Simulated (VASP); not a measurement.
# BaCuGe (P-6m2) in VASP: single point with r2SCAN

Aim: the single point of BaCuGe with r2SCAN.

Program: VASP 6.6.1. These are calculated values, not measurements. Logs are shortened: lines on timing, memory, paths and dates and some standing lists are left out, and cuts for length are marked.

**1. The cell of the first run**

It takes space group P-6m2 (No. 187, hexagonal). Conventional cell: a = 4.241 Å, b = 4.241 Å, c = 5.000 Å, α = 90.00°, β = 90.00°, γ = 120.00°. Within 4.6 Å of Ba (site symmetry -6m2) lie 6 Cu at 3.50 Å and 6 Ge at 3.50 Å and 6 Ba at 4.24 Å. Cu (site symmetry -6m2) has 3 Ge at 2.45 Å within 3.2 Å. Ge (site symmetry -6m2) has 3 Cu at 2.45 Å within 3.2 Å.

**2. Single point, r2SCAN**

POSCAR

```
BaCuGe
1.0
    4.2406034066      0.0000000000      0.0000000000
   -2.1203017033      3.6724702775      0.0000000000
    0.0000000000      0.0000000000      5.0001012354
Ba Cu Ge
1 1 1
Direct
    0.0000000000      0.0000000000      0.0000000000
    0.3333333333      0.6666666667      0.5000000000
    0.6666666667      0.3333333333      0.5000000000
```

INCAR.step1

```
SYSTEM = BaCuGe
PREC = Accurate
ENCUT = 520
ISMEAR = -1
SIGMA = 0.08
LREAL = .FALSE.
LASPH = .TRUE.
NELM = 100
NBANDS = 24
GGA = PE
ALGO = Normal
EDIFF = 1E-4
LWAVE = .TRUE.
LCHARG = .FALSE.
```

INCAR.step2

```
SYSTEM = BaCuGe
PREC = Accurate
ENCUT = 520
EDIFF = 1E-7
ISMEAR = -1
SIGMA = 0.08
LREAL = .FALSE.
LASPH = .TRUE.
NELM = 100
ALGO = Normal
ISIF = 2
LWAVE = .FALSE.
LCHARG = .FALSE.
METAGGA = R2SCAN
LMIXTAU = .TRUE.
NBANDS = 24
ISTART = 1
```

KPOINTS

```
regular mesh
0
G
  10 10 8
  0 0 0
```

Potentials or basis: VASP PAW PBE potentials, release 64 (Ba_sv, Cu, Ge_d).

Run with:

```sh
$ cat potpaw_PBE.64/Ba_sv/POTCAR potpaw_PBE.64/Cu/POTCAR potpaw_PBE.64/Ge_d/POTCAR > POTCAR
$ cp INCAR.step1 INCAR
$ mpirun -np 1 vasp_std > vasp.out
$ cp INCAR.step2 INCAR
$ mpirun -np 1 vasp_std > vasp.out
```

OUTCAR:

```text
SYSTEM = BaCuGe
   PREC = Accurate
   ENCUT = 520
   EDIFF = 1E-7
   ISMEAR = -1
   LREAL = .FALSE.
   LASPH = .TRUE.
   NELM = 100
   ISIF = 2
   METAGGA = R2SCAN
   ISTART = 1

 ion  position               nearest neighbor table
   1  0.000  0.000  0.000-   2 3.50   3 3.50   2 3.50   3 3.50   3 3.50   3 3.50   2 3.50   2 3.50
                             3 3.50   3 3.50   2 3.50   2 3.50
   2  0.333  0.667  0.500-   3 2.45   3 2.45   3 2.45   1 3.50   1 3.50   1 3.50   1 3.50   1 3.50
                             1 3.50
   3  0.667  0.333  0.500-   2 2.45   2 2.45   2 2.45   1 3.50   1 3.50   1 3.50   1 3.50   1 3.50
                             1 3.50

  LATTYP: Found a hexagonal cell.
 ALAT       =     4.2406034066
 C/A-ratio  =     1.1791013580

  Lattice vectors:

 A1 = (   4.2406034066,   0.0000000000,   0.0000000000)
 A2 = (  -2.1203017033,   3.6724702775,   0.0000000000)
 A3 = (   0.0000000000,   0.0000000000,   5.0001012354)

Analysis of symmetry for initial positions (statically):
=====================================================================
 Subroutine PRICEL returns:
 Original cell was already a primitive cell.

 Routine SETGRP: Setting up the symmetry group for a
 hexagonal supercell.

 Subroutine GETGRP returns: Found 12 space group operations
 (whereof 12 operations were pure point group operations)
 out of a pool of 24 trial point group operations.

The static configuration has the point symmetry D_3h.

Analysis of symmetry for dynamics (positions and initial velocities):
=====================================================================
 Subroutine PRICEL returns:
 Original cell was already a primitive cell.

 Routine SETGRP: Setting up the symmetry group for a
 hexagonal supercell.

 Subroutine GETGRP returns: Found 12 space group operations
 (whereof 12 operations were pure point group operations)
 out of a pool of 24 trial point group operations.

The dynamic configuration has the point symmetry D_3h.

 Subroutine INISYM returns: Found 12 space group operations
 (whereof 12 operations are pure point group operations),
 and found     1 'primitive' translations

----------------------------------------------------------------------------------------

                                     Primitive cell

  volume of cell :      77.8690

  direct lattice vectors                    reciprocal lattice vectors
     4.240603407  0.000000000  0.000000000     0.235815497  0.136148141  0.000000000
    -2.120301703  3.672470277  0.000000000     0.000000000  0.272296281  0.000000000
     0.000000000  0.000000000  5.000101235     0.000000000  0.000000000  0.199995951

  length of vectors
     4.240603407  4.240603407  5.000101235     0.272296281  0.272296281  0.199995951

  position of ions in fractional coordinates (direct lattice)
     0.000000000  0.000000000  0.000000000
     0.333333333  0.666666667  0.500000000
     0.666666667  0.333333333  0.500000000

  ion indices of the primitive-cell ions
   primitive index   ion index
                 1           1
                 2           2
                 3           3

----------------------------------------------------------------------------------------

 KPOINTS: regular mesh

Automatic generation of k-mesh.
 Grid dimensions read from file:
 generate k-points for:   10   10    8

 Generating k-lattice:

  Cartesian coordinates                     Fractional coordinates (reciprocal lattice)
     0.023581550  0.013614814  0.000000000     0.100000000 -0.000000000  0.000000000
     0.000000000  0.027229628  0.000000000     0.000000000  0.100000000  0.000000000
     0.000000000  0.000000000  0.024999494     0.000000000  0.000000000  0.125000000

  Length of vectors
     0.027229628  0.027229628  0.024999494

  Shift w.r.t. Gamma in fractional coordinates (k-lattice)
     0.000000000  0.000000000  0.000000000

 Subroutine IBZKPT returns following result:
 ===========================================

 Found     70 irreducible k-points:

 Following reciprocal coordinates:
            Coordinates               Weight
  0.000000  0.000000  0.000000      1.000000
  0.100000  0.000000  0.000000      6.000000
  0.200000  0.000000  0.000000      6.000000
  0.300000  0.000000  0.000000      6.000000
  0.400000  0.000000  0.000000      6.000000
  0.500000 -0.000000  0.000000      3.000000
[... 16 lines left out ...]
  0.300000  0.100000  0.125000     24.000000
  0.400000  0.100000  0.125000     24.000000
 [... further k-points ...]
   k-points           NKPTS =     70   k-points in BZ     NKDIM =     70   number of bands    NBANDS=     24
   number of dos      NEDOS =    301   number of ions     NIONS =      3
   total plane-waves  NPLWV =  40960
   dimension x,y,z NGX =    32 NGY =   32 NGZ =   40
   dimension x,y,z NGXF=    64 NGYF=   64 NGZF=   80
   ions per type =               1   1   1
   NGX,Y,Z   is equivalent  to a cutoff of  12.55, 12.55, 13.30 a.u.
   NGXF,Y,Z  is equivalent  to a cutoff of  25.09, 25.09, 26.60 a.u.
 SYSTEM =  BaCuGe
   PREC   = accura    normal or accurate (medium, high low for compatibility)
   ISTART =      1    job   : 0-new  1-cont  2-samecut
   ICHARG =      0    charge: 1-file 2-atom 10-const
   ISPIN  =      1    spin polarized calculation?
   LNONCOLLINEAR =      F non collinear calculations
   LSORBIT =      F    spin-orbit coupling
   LASPH  =      T    aspherical Exc in radial PAW
   ENCUT  =  520.0 eV  38.22 Ry    6.18 a.u.   7.88  7.88  9.30*2*pi/ulx,y,z
   NELM   =    100;   NELMIN=  2; NELMDL=  0     # of ELM steps
   EDIFF  = 0.1E-06   stopping-criterion for ELM
   LREAL  =      F    real-space projection
   EDIFFG = 0.1E-05   stopping-criterion for IOM
   NSW    =      0    number of steps for IOM
   IBRION =     -1    ionic relax: 0-MD 1-quasi-New 2-CG
   NFREE  =      0    steps in history (QN), initial steepest desc. (CG)
   ISIF   =      2    stress and relaxation
   ISYM   =      2    0-nonsym 1-usesym 2-fastsym
   POTIM  = 0.5000    time-step for ionic-motion
   TEBEG  =    0.0;   TEEND  =   0.0 temperature during run
   PSTRESS=    0.0 pullay stress
   NELECT =      35.0000    total number of electrons
   NUPDOWN=      -1.0000    fix difference up-down
   EMIN   =  10.00;   EMAX   =-10.00  energy-range for DOS
   EFERMI =   0.00;   METHOD = LEGACY
   ISMEAR =    -1;   SIGMA  =   0.08  broadening in eV -4-tet -1-fermi 0-gaus
   EFERMI_NEDOS =   21; number of points for ismear=-14 and -15
   IALGO  =     38    algorithm
   IMIX   =      4    mixing-type and parameters
     AMIX     =   0.40;   BMIX     =  1.00
     AMIX_MAG =   1.60;   BMIX_MAG =  1.00
  volume/ion in A,a.u.               =      25.96       175.16
  Fermi-wavevector in a.u.,A,eV,Ry     =   1.254034  2.369780 21.396535  1.572601
  Thomas-Fermi vector in A             =   2.387858
   LORBIT       =      0    0 simple, 1 ext, 2 COOP (PROOUT), +10 PAW based schemes
   METAGGA = R2SCAN    functional components
   LHFCALC =     F    Hartree Fock is set to
   AEXX    =    0.0000 exact exchange contribution
   IVDW    =     0    specifies the selected vdW correction
   LEPSILON=     F    determine dielectric tensor
   LRPA    =     F    only Hartree local field effects (RPA)
 non-spin polarized calculation
  energy-cutoff  :      520.00
  volume of cell :       77.87
 maximum number of plane-waves:      2118
 NGX is ok and might be reduce to    32
   NGX = 15   NGY = 15   NGZ = 19

 number of electron      34.9999985 magnetization

 Free energy of the ion-electron system (eV)
  ---------------------------------------------------
  ext. energy  EPLUGINS =         0.00000000
  ---------------------------------------------------
  free energy    TOTEN  =       -52.33996035 eV

  energy without entropy =      -52.30388078  energy(sigma->0) =      -52.32192057

 E-fermi :   3.6606     XC(G=0): -10.3543

 val. band max:        3.6477800471   @ k =   0.3000   0.3000   0.1250
 cond. band min:       3.6623104570   @ k =   0.3000   0.3000   0.0000
 fundamental gap:      0.0145304099
 Fermi energy:         3.6605862428

 k-point     1 :       0.0000    0.0000    0.0000
  band No.  band energies     occupation
      1     -24.9224      2.00000
      2     -20.5002      2.00000
      3     -20.5002      2.00000
      4     -20.4568      2.00000
      5     -20.4568      2.00000
      6     -20.4541      2.00000
[... 16 lines left out ...]
     23       8.7855      0.00000
     24       8.7855      0.00000

 k-point     2 :       0.1000    0.0000    0.0000
  band No.  band energies     occupation
      1     -24.9168      2.00000
      2     -20.5003      2.00000
      3     -20.4999      2.00000
      4     -20.4569      2.00000
      5     -20.4568      2.00000
      6     -20.4539      2.00000
[... 16 lines left out ...]
     23       8.6947      0.00000
     24       8.8868      0.00000

 k-point     3 :       0.2000    0.0000    0.0000
  band No.  band energies     occupation
      1     -24.9021      2.00000
      2     -20.5008      2.00000
      3     -20.4993      2.00000
      4     -20.4574      2.00000
      5     -20.4569      2.00000
      6     -20.4533      2.00000
[... 16 lines left out ...]
     23       8.4832      0.00000
     24       8.7094      0.00000
[... 514 lines left out ...]
 k-point    23 :       0.3000    0.1000    0.1250
  band No.  band energies     occupation
      1     -24.8730      2.00000
      2     -20.5014      2.00000
      3     -20.4982      2.00000
      4     -20.4580      2.00000
      5     -20.4573      2.00000
      6     -20.4521      2.00000
[... 16 lines left out ...]
     23       9.5423      0.00000
     24      10.1665      0.00000

 k-point    24 :       0.4000    0.1000    0.1250
  band No.  band energies     occupation
      1     -24.8628      2.00000
      2     -20.5016      2.00000
      3     -20.4978      2.00000
      4     -20.4583      2.00000
      5     -20.4574      2.00000
      6     -20.4517      2.00000
[... 16 lines left out ...]
     23       9.9779      0.00000
     24      10.4834      0.00000

 [... further k-points ...]

------------------------ aborting loop because EDIFF is reached ----------------------------------------

  FORCE on cell =-STRESS in cart. coord.  units (eV):
  Direction    XX          YY          ZZ          XY          YZ          ZX
  --------------------------------------------------------------------------------------
  -------------------------------------------------------------------------------------
  Total        0.1936074      0.1936074      0.2351199      0.0000000      0.0000000      0.0000000
  in kB        3.9835271      3.9835271      4.8376591      0.0000000      0.0000000      0.0000000
  external PRESSURE =       4.2682378 kB  Pullay stress =       0.0000000 kB

 VOLUME and BASIS-vectors are now :
 -----------------------------------------------------------------------------
  energy-cutoff  :      520.00
  volume of cell :       77.87
      direct lattice vectors                 reciprocal lattice vectors
     4.240603407  0.000000000  0.000000000     0.235815497  0.136148141  0.000000000
    -2.120301703  3.672470277  0.000000000     0.000000000  0.272296281  0.000000000
     0.000000000  0.000000000  5.000101235     0.000000000  0.000000000  0.199995951

 POSITION                                       TOTAL-FORCE (eV/Angst)
 -----------------------------------------------------------------------------------
      0.00000      0.00000      0.00000         0.000000      0.000000      0.000000
     -0.00000      2.44831      2.50005         0.000000      0.000000      0.000000
      2.12030      1.22416      2.50005        -0.000000      0.000000      0.000000
 -----------------------------------------------------------------------------------
    total drift:                                0.000021     -0.000012      0.000000

  FREE ENERGIE OF THE ION-ELECTRON SYSTEM (eV)
  ---------------------------------------------------
  free  energy   TOTEN  =       -52.3399603522 eV

  energy  without entropy=      -52.3038807788  energy(sigma->0) =      -52.32192057
```

It took 3.1 min on 1 thread of Intel Xeon 6975P-C (Granite Rapids), shared host; peak memory 0.31 GiB.

What came out:

```
Free energy            : -52.3400 eV
Pressure               : 0.4 GPa
Band gap on the k mesh : zero (an odd number of electrons rules out a gap without spin polarisation)
```

Caveat: the PAW data sets were made with another functional, which shifts forces and pressure a little; spin-orbit coupling is left out, which moves the levels of the heavy elements.
